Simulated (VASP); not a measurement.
**NbN: input slips in a relaxation and what they do**

Aim: see how common mistakes in a VASP relaxation show up, on NbN. The starting structure is a measured crystal structure from the Crystallography Open Database. The first relaxation on each setting starts from this cell expanded by 3 % in volume.

Main program and level: VASP 6.6.1; Kohn-Sham DFT with plane waves and PAW; PBEsol.

**1. The starting structure**

The structure is hexagonal, space group P6_3/mmc (No. 194). The conventional cell has a = 2.967 Å, b = 2.967 Å, c = 5.538 Å, α = 90.00°, β = 90.00°, γ = 120.00°. Nearest to Nb lie 6 N at 2.20 Å. Nearest to N lie 6 Nb at 2.20 Å. Farther neighbours and most contacts between anions are not listed.

**2. Reference relaxation**

This run starts from the cell of an earlier relaxation, which isn't shown; the restart sets up the plane waves anew.

File INCAR:

```
SYSTEM = NbN
PREC = Accurate
ENCUT = 520
EDIFF = 1E-06
NELM = 100
ISMEAR = 1
SIGMA = 0.15
LREAL = .FALSE.
ALGO = Normal
GGA = PS
NBANDS = 24
LORBIT = 11
LWAVE = .FALSE.
LCHARG = .FALSE.
KPAR = 4
IBRION = 2
NSW = 50
ISIF = 3
EDIFFG = -0.004
```

File POSCAR:

```
NbN
1.0
    2.9568306988      0.0000000000      0.0000000000
   -1.4784153494      2.5606904999      0.0000000000
    0.0000000000      0.0000000000      5.5065363139
Nb N
2 2
Direct
    0.6666666667      0.3333333333      0.7500000000
    0.3333333333      0.6666666667      0.2500000000
    0.0000000000      0.0000000000      0.5000000000
    0.0000000000      0.0000000000      0.0000000000
```

File KPOINTS:

```
Automatic mesh
0
Gamma
14 14 6
0 0 0
```

The projector-augmented-wave data sets are Nb_sv and N (PBE family, release 64).

Started as:

```bash
mpirun -np 4 vasp_std
```

The log of the run:

```text
[banner, memory and clock lines left out]
running    4 mpi-ranks, on    1 nodes
 distrk:  each k-point on    1 cores,    4 groups
 distr:  one band on    1 cores,    1 groups

 POSCAR found type information on POSCAR NbN
 POSCAR found :  2 types and       4 ions
|                                                                             |
|               ----> ADVICE to this user running VASP <----                  |
|                                                                             |
|     You enforced a specific xc type in the INCAR file but a different       |
|     [... a line on the potential file left out ...]
|     I HOPE YOU KNOW WHAT YOU ARE DOING!                                     |
|                                                                             |

 LDA part: xc-table for (Slater+PW92), standard interpolation
 POSCAR, INCAR and KPOINTS ok, starting setup
 FFT: planning ... GRIDC
 FFT: planning ... GRID_SOFT
 FFT: planning ... GRID
 WAVECAR not read
 entering main loop
       N       E                     dE             d eps       ncg     rms          rms(c)
DAV:   1     0.408586990284E+03    0.40859E+03   -0.20461E+04  4608   0.161E+03
DAV:   2    -0.147629641046E+02   -0.42335E+03   -0.41286E+03  5480   0.610E+02
DAV:   3    -0.485182111487E+02   -0.33755E+02   -0.33184E+02  8216   0.135E+02
DAV:   4    -0.503428270538E+02   -0.18246E+01   -0.18199E+01  6880   0.270E+01
DAV:   5    -0.504129063192E+02   -0.70079E-01   -0.69991E-01  7680   0.532E+00    0.180E+01
DAV:   6    -0.445707648450E+02    0.58421E+01   -0.33758E+01  6984   0.386E+01    0.618E+00
DAV:   7    -0.444351530249E+02    0.13561E+00   -0.25160E+00  7936   0.109E+01    0.396E+00
DAV:   8    -0.444156946427E+02    0.19458E-01   -0.33234E-01  6592   0.380E+00    0.946E-01
DAV:   9    -0.444119998164E+02    0.36948E-02   -0.66506E-02  8432   0.193E+00    0.491E-01
DAV:  10    -0.444119893903E+02    0.10426E-04   -0.94052E-03  6696   0.918E-01    0.139E-01
DAV:  11    -0.444118961285E+02    0.93262E-04   -0.84172E-04  6648   0.292E-01    0.479E-02
DAV:  12    -0.444118935189E+02    0.26096E-05   -0.26789E-05  7352   0.458E-02    0.277E-02
DAV:  13    -0.444118930611E+02    0.45777E-06   -0.30223E-06  4712   0.234E-02
   1 F= -.44411893E+02 E0= -.44411680E+02  d E =-.444119E+02
 curvature:   0.00 expect dE= 0.000E+00 dE for cont linesearch  0.000E+00
 trial: gam= 0.00000 g(F)=  0.868E-47 g(S)=  0.453E-05 ort = 0.000E+00 (trialstep = 0.100E+01)
 search vector abs. value=  0.453E-05
 reached required accuracy - stopping structural energy minimisation
```

Wall time 24 s (4 MPI ranks of AMD EPYC 7R43, shared host); peak memory 0.77 GiB.

The logs omit lines about the potential files and the build; timing stands in the text.

Parts of OUTCAR (step 2):

```text
ion  position               nearest neighbor table
   1  0.667  0.333  0.750-   3 2.19   4 2.19   3 2.19   4 2.19   3 2.19   4 2.19
   2  0.333  0.667  0.250-   3 2.19   4 2.19   3 2.19   4 2.19   3 2.19   4 2.19
   3  0.000  0.000  0.500-   1 2.19   2 2.19   1 2.19   2 2.19   1 2.19   2 2.19
   4  0.000  0.000  0.000-   1 2.19   2 2.19   1 2.19   2 2.19   1 2.19   2 2.19

  LATTYP: Found a hexagonal cell.
 ALAT       =     2.9568306988
 C/A-ratio  =     1.8623103163

 Subroutine GETGRP returns: Found 24 space group operations
 (whereof 12 operations were pure point group operations)

The static configuration has the point symmetry D_3d.
 The point group associated with its full space group is D_6h.

 Found     96 irreducible k-points:

   k-points           NKPTS =     96   k-points in BZ     NKDIM =     96   number of bands    NBANDS=     24

   dimension x,y,z NGX =    24 NGY =   24 NGZ =   42
   dimension x,y,z NGXF=    48 NGYF=   48 NGZF=   84

   ENCUT  =  520.0 eV  38.22 Ry    6.18 a.u.   5.50  5.50 10.24*2*pi/ulx,y,z

   NELECT =      36.0000    total number of electrons

 k-points in reciprocal lattice and weights: Automatic mesh
   0.00000000  0.00000000  0.00000000       0.001
   0.07142857  0.00000000  0.00000000       0.005
   0.14285714  0.00000000  0.00000000       0.005
   0.21428571  0.00000000  0.00000000       0.005
   0.28571429  0.00000000  0.00000000       0.005
   0.35714286  0.00000000  0.00000000       0.005
   0.42857143  0.00000000  0.00000000       0.005
   0.50000000  0.00000000  0.00000000       0.003
   0.07142857  0.07142857  0.00000000       0.005
[...]
0.28571429  0.28571429  0.50000000       0.005
   0.35714286  0.28571429  0.50000000       0.005

 average (electrostatic) potential at core
       1 -75.6169       2 -75.6169       3 -56.2735       4 -56.2735

 E-fermi :  13.7928

 k-point     1 :       0.0000    0.0000    0.0000
  band No.  band energies     occupation
    ...
     15       9.5792      2.00000
     16      10.8073      2.00000
     17      10.9933      2.00000
     18      12.6587      2.00000
     19      12.6587      2.00000
     20      14.0343     -0.04522
     21      14.0343     -0.04522
     22      14.4333     -0.00000
     23      16.3129     -0.00000
     24      17.3733      0.00000

 k-point     2 :       0.0714    0.0000    0.0000
  band No.  band energies     occupation
    ...
     15       9.4148      2.00000
     16      10.7548      2.00000
     17      10.9757      2.00000
     18      12.1922      2.00000
     19      12.8182      2.00000
     20      14.2217     -0.00040
     21      14.4973     -0.00000
     22      14.8969     -0.00000
     23      16.6761     -0.00000
     24      17.2126      0.00000

 k-point     3 :       0.1429    0.0000    0.0000
  band No.  band energies     occupation
    ...
     15       9.0008      2.00000
     16      10.4613      2.00000
     17      11.2009      2.00000
     18      11.6670      2.00000
     19      13.2870      2.00002
     20      14.6568     -0.00000
     21      15.4995     -0.00000
     22      15.5970     -0.00000
     23      16.6684     -0.00000
     24      17.2728      0.00000

  Total        0.0108367      0.0108367      0.0118801      0.0000000     -0.0000000      0.0000000
  in kB        0.4164336      0.4164336      0.4565279      0.0000000     -0.0000000      0.0000000
  external PRESSURE =       0.4297984 kB  Pullay stress =       0.0000000 kB

  energy-cutoff  :      520.00
  volume of cell :       41.69
      direct lattice vectors                 reciprocal lattice vectors
     2.956830699  0.000000000  0.000000000     0.338199952  0.195259833  0.000000000
    -1.478415349  2.560690500  0.000000000     0.000000000  0.390519666  0.000000000
     0.000000000  0.000000000  5.506536314     0.000000000  0.000000000  0.181602362

 POSITION                                       TOTAL-FORCE (eV/Angst)
 -----------------------------------------------------------------------------------
      1.47842      0.85356      4.12990         0.000000     -0.000000      0.000000
     -0.00000      1.70713      1.37663        -0.000000      0.000000      0.000000
      0.00000      0.00000      2.75327         0.000000      0.000000      0.000000
      0.00000      0.00000      0.00000         0.000000      0.000000      0.000000
 -----------------------------------------------------------------------------------
    total drift:                               -0.000000      0.000000     -0.000000

  FREE ENERGIE OF THE ION-ELECTRON SYSTEM (eV)
  ---------------------------------------------------
  free  energy   TOTEN  =       -44.4118930611 eV

  energy  without entropy=      -44.4112542076  energy(sigma->0) =      -44.41168011

 reached required accuracy - stopping structural energy minimisation

 total charge
# of ion       s       p       d       tot
------------------------------------------
    1        2.157   6.070   2.464  10.691
    2        2.157   6.070   2.464  10.691
    3        1.228   2.513   0.000   3.741
    4        1.228   2.513   0.000   3.741
--------------------------------------------------
tot          6.771  17.167   4.927  28.865

[... 3 further parts left out ...]
```

The PAW data sets were made with PBE, which is usual practice but a small mismatch for other functionals. The run keeps the 24 symmetry operations of its start, so it cannot find a distortion of lower symmetry.

The reference relaxation ends at 10.423 Å³ an atom. Pressures at 0.985 and 1.015 times this volume, from two more relaxations that aren't shown, give a bulk modulus of 342.0 GPa.

**3. Relaxation with a cutoff far too low**

A slip made on purpose: a cutoff far too low. Against step 2 the input has PREC = Normal and ENCUT = 220 (also changed: NELM).

Edit INCAR of step 2 so:

```diff
@@ -1,6 +1,6 @@
 SYSTEM = NbN
-PREC = Accurate
-ENCUT = 520
+PREC = Normal
+ENCUT = 220
 EDIFF = 1E-06
-NELM = 100
+NELM = 60
 ISMEAR = 1
```

File POSCAR:

```
NbN
1.0
    2.9963781482      0.0000000000      0.0000000000
   -1.4981890741      2.5949395957      0.0000000000
    0.0000000000      0.0000000000      5.5928352494
Nb N
2 2
Direct
    0.6666666667      0.3333333333      0.7500000000
    0.3333333333      0.6666666667      0.2500000000
    0.0000000000      0.0000000000      0.5000000000
    0.0000000000      0.0000000000      0.0000000000
```

KPOINTS is that of step 2.

Started as:

```bash
mpirun -np 4 vasp_std
```

The log of the run:

```text
[banner, memory and clock lines left out]
running    4 mpi-ranks, on    1 nodes
[...]
[... a notice as in an earlier step ...]

 LDA part: xc-table for (Slater+PW92), standard interpolation
 POSCAR, INCAR and KPOINTS ok, starting setup
[...]
entering main loop
       N       E                     dE             d eps       ncg     rms          rms(c)
DAV:   1     0.177114439222E+03    0.17711E+03   -0.12902E+04  4984   0.860E+02
DAV:   2    -0.333471024944E+02   -0.21046E+03   -0.20578E+03  5984   0.337E+02
DAV:   3    -0.482571060977E+02   -0.14910E+02   -0.14862E+02  8792   0.681E+01
DAV:   4    -0.485427237126E+02   -0.28562E+00   -0.28540E+00  5712   0.943E+00
[...]
DAV:  13    -0.440757870975E+02   -0.64664E-05   -0.34643E-06  5536   0.991E-03    0.906E-03
DAV:  14    -0.440757888953E+02   -0.17979E-05   -0.31135E-07  4032   0.438E-03    0.893E-03
DAV:  15    -0.440757891600E+02   -0.26467E-06   -0.69366E-08  3904   0.194E-03
   1 F= -.44075789E+02 E0= -.44075524E+02  d E =-.440758E+02
[... from here on, the cycles between the ionic steps are left out ...]
   2 F= 0.10112775E+03 E0= 0.10112763E+03  d E =0.145204E+03
   3 F= -.46118400E+02 E0= -.46118488E+02  d E =-.204261E+01
   4 F= -.46455546E+02 E0= -.46455767E+02  d E =-.237976E+01
   5 F= -.46616441E+02 E0= -.46616734E+02  d E =-.254065E+01
   6 F= -.46615681E+02 E0= -.46615973E+02  d E =-.253989E+01
   7 F= -.46616044E+02 E0= -.46616291E+02  d E =-.363355E-03
   8 F= -.46616459E+02 E0= -.46616728E+02  d E =-.778507E-03
   9 F= -.46616952E+02 E0= -.46617220E+02  d E =-.492373E-03
  10 F= -.46617156E+02 E0= -.46617425E+02  d E =-.696805E-03
  11 F= -.46617157E+02 E0= -.46617426E+02  d E =-.698146E-03
  12 F= -.46616975E+02 E0= -.46617244E+02  d E =-.515555E-03
  13 F= -.46617156E+02 E0= -.46617424E+02  d E =-.696447E-03
  14 F= -.46617157E+02 E0= -.46617426E+02  d E =-.117150E-05
  15 F= -.46617157E+02 E0= -.46617428E+02  d E =-.174290E-05
  16 F= -.46617158E+02 E0= -.46617429E+02  d E =-.987457E-06
 trial-energy change:   -0.000001  1 .order   -0.000001   -0.000003    0.000000
 step:   0.2599(harm=  0.2599)  dis= 0.00000  next Energy=   -46.617159 (dE=-0.111E-05)
 reached required accuracy - stopping structural energy minimisation
```

Run time: 91 s. Hardware: 4 MPI ranks; peak memory 0.38 GiB.

From OUTCAR (step 3):

```text
  Total        0.0022615      0.0022615      0.0014275      0.0000000      0.0000000      0.0000000
  in kB        0.0996249      0.0996249      0.0628829      0.0000000      0.0000000      0.0000000
  external PRESSURE =       0.0873776 kB  Pullay stress =       0.0000000 kB

 POSITION                                       TOTAL-FORCE (eV/Angst)
 -----------------------------------------------------------------------------------
      1.41419      0.81648      3.93733        -0.000000      0.000000      0.000000
     -0.00000      1.63296      1.31244         0.000000     -0.000000      0.000000
      0.00000     -0.00000      2.62489         0.000000      0.000000      0.000000
      0.00000      0.00000     -0.00000         0.000000     -0.000000      0.000000
 -----------------------------------------------------------------------------------
    total drift:                               -0.000000      0.000000     -0.000000

  FREE ENERGIE OF THE ION-ELECTRON SYSTEM (eV)
  ---------------------------------------------------
  free  energy   TOTEN  =       -46.6171583821 eV

  energy  without entropy=      -46.6179687660  energy(sigma->0) =      -46.61742851

[... 2 parts as in an earlier step ...]

[... 2 further parts left out ...]
[key lines of the parts left out:]
E-fermi :  16.2924
```

Logs of long relaxations may skip ionic steps without a mark.

With a cutoff far too low the cell ends at 9.093 Å³ an atom, -12.77 % from the reference.

**4. Relaxation with the cell held fixed (ISIF = 2)**

A slip made on purpose: the cell held fixed (ISIF = 2). Against step 2 the input has ISIF = 2 (also changed: NELM).

Edit INCAR of step 3 so:

```diff
@@ -1,4 +1,4 @@
 SYSTEM = NbN
-PREC = Normal
-ENCUT = 220
+PREC = Accurate
+ENCUT = 520
 EDIFF = 1E-06
@@ -17,3 +17,3 @@
 NSW = 50
-ISIF = 3
+ISIF = 2
 EDIFFG = -0.004
```

POSCAR is that of step 3.

KPOINTS is that of step 3.

Started as:

```bash
mpirun -np 4 vasp_std
```

The log of the run:

```text
[... set-up lines as in an earlier step ...]
 entering main loop
       N       E                     dE             d eps       ncg     rms          rms(c)
DAV:   1     0.398641428264E+03    0.39864E+03   -0.20328E+04  4608   0.159E+03
DAV:   2    -0.143988756742E+02   -0.41304E+03   -0.40309E+03  5456   0.600E+02
DAV:   3    -0.485079741216E+02   -0.34109E+02   -0.33424E+02  8216   0.134E+02
DAV:   4    -0.503408908830E+02   -0.18329E+01   -0.18273E+01  6856   0.270E+01
[...]
DAV:  11    -0.443375754855E+02    0.11999E-03   -0.10081E-03  7040   0.324E-01    0.444E-02
DAV:  12    -0.443375725079E+02    0.29776E-05   -0.32569E-05  7056   0.495E-02    0.246E-02
DAV:  13    -0.443375725952E+02   -0.87282E-07   -0.58499E-06  6016   0.215E-02
   1 F= -.44337573E+02 E0= -.44337234E+02  d E =-.443376E+02
[...]
reached required accuracy - stopping structural energy minimisation
```

Wall time 46 s (4 MPI ranks); peak memory 0.76 GiB.

From OUTCAR (step 4):

```text
  Total       -3.4745604     -3.4745604     -3.7243489      0.0000000      0.0000000      0.0000000
  in kB     -128.0131408   -128.0131408   -137.2160886      0.0000000      0.0000000      0.0000000
  external PRESSURE =    -131.0807900 kB  Pullay stress =       0.0000000 kB

 POSITION                                       TOTAL-FORCE (eV/Angst)
 -----------------------------------------------------------------------------------
      1.49819      0.86498      4.19463         0.000000      0.000000      0.000000
     -0.00000      1.72996      1.39821         0.000000      0.000000      0.000000
      0.00000      0.00000      2.79642        -0.000000      0.000000      0.000000
      0.00000      0.00000      0.00000         0.000000      0.000000      0.000000
 -----------------------------------------------------------------------------------
    total drift:                               -0.000000      0.000000     -0.000000

  FREE ENERGIE OF THE ION-ELECTRON SYSTEM (eV)
  ---------------------------------------------------
  free  energy   TOTEN  =       -44.3375725952 eV

  energy  without entropy=      -44.3365553577  energy(sigma->0) =      -44.33723352

[... 2 parts as in an earlier step ...]

[... 2 further parts left out ...]
[key lines of the parts left out:]
E-fermi :  13.0937
```

With the cell held fixed (ISIF = 2) the cell ends at 10.872 Å³ an atom, +4.30 % from the reference.

**5. Relaxation with a functional's name that the tag doesn't take**

A slip made on purpose: a functional's name that the tag doesn't take. Against step 2 the input has GGA = PBESOL (also changed: NELM).

Edit INCAR of step 4 so:

```diff
@@ -9,3 +9,3 @@
 ALGO = Normal
-GGA = PS
+GGA = PBESOL
 NBANDS = 24
@@ -17,3 +17,3 @@
 NSW = 50
-ISIF = 2
+ISIF = 3
 EDIFFG = -0.004
```

POSCAR is that of step 4.

KPOINTS is that of step 4.

Started as:

```bash
mpirun -np 4 vasp_std
```

The log of the run:

```text
[banner, memory and clock lines left out]
running    4 mpi-ranks, on    1 nodes
[...]
|                                                                             |
|     EEEEEEE  RRRRRR   RRRRRR   OOOOOOO  RRRRRR      ###     ###     ###     |
|     E        R     R  R     R  O     O  R     R     ###     ###     ###     |
|     E        R     R  R     R  O     O  R     R     ###     ###     ###     |
|     EEEEE    RRRRRR   RRRRRR   O     O  RRRRRR       #       #       #      |
|     E        R   R    R   R    O     O  R   R                               |
|     E        R    R   R    R   O     O  R    R      ###     ###     ###     |
|     EEEEEEE  R     R  R     R  OOOOOOO  R     R     ###     ###     ###     |
|                                                                             |
|     Error: One of the selected functionals does not exist.                  |
|                                                                             |
|       ---->  I REFUSE TO CONTINUE WITH THIS SICK JOB ... BYE!!! <----       |
|                                                                             |

1
1
1
1
```

It took 4 s on 4 MPI ranks.

VASP stopped with this message: “Error: One of the selected functionals does not exist”.

(Continued in part 2 of 2.)

[Lines on the potential files, build, host, timing and source positions are cut from VASP's logs without a mark.]

[Logs are printed without paths, hosts, clocks, repeated set-up lines and the standing remarks that a program may print on its own settings, such as how far it seeks lower states.]

[Hosts, paths, dates, database ids (printed as entryN), source tags and the programs' standing remarks are cut or masked in the printed files.]
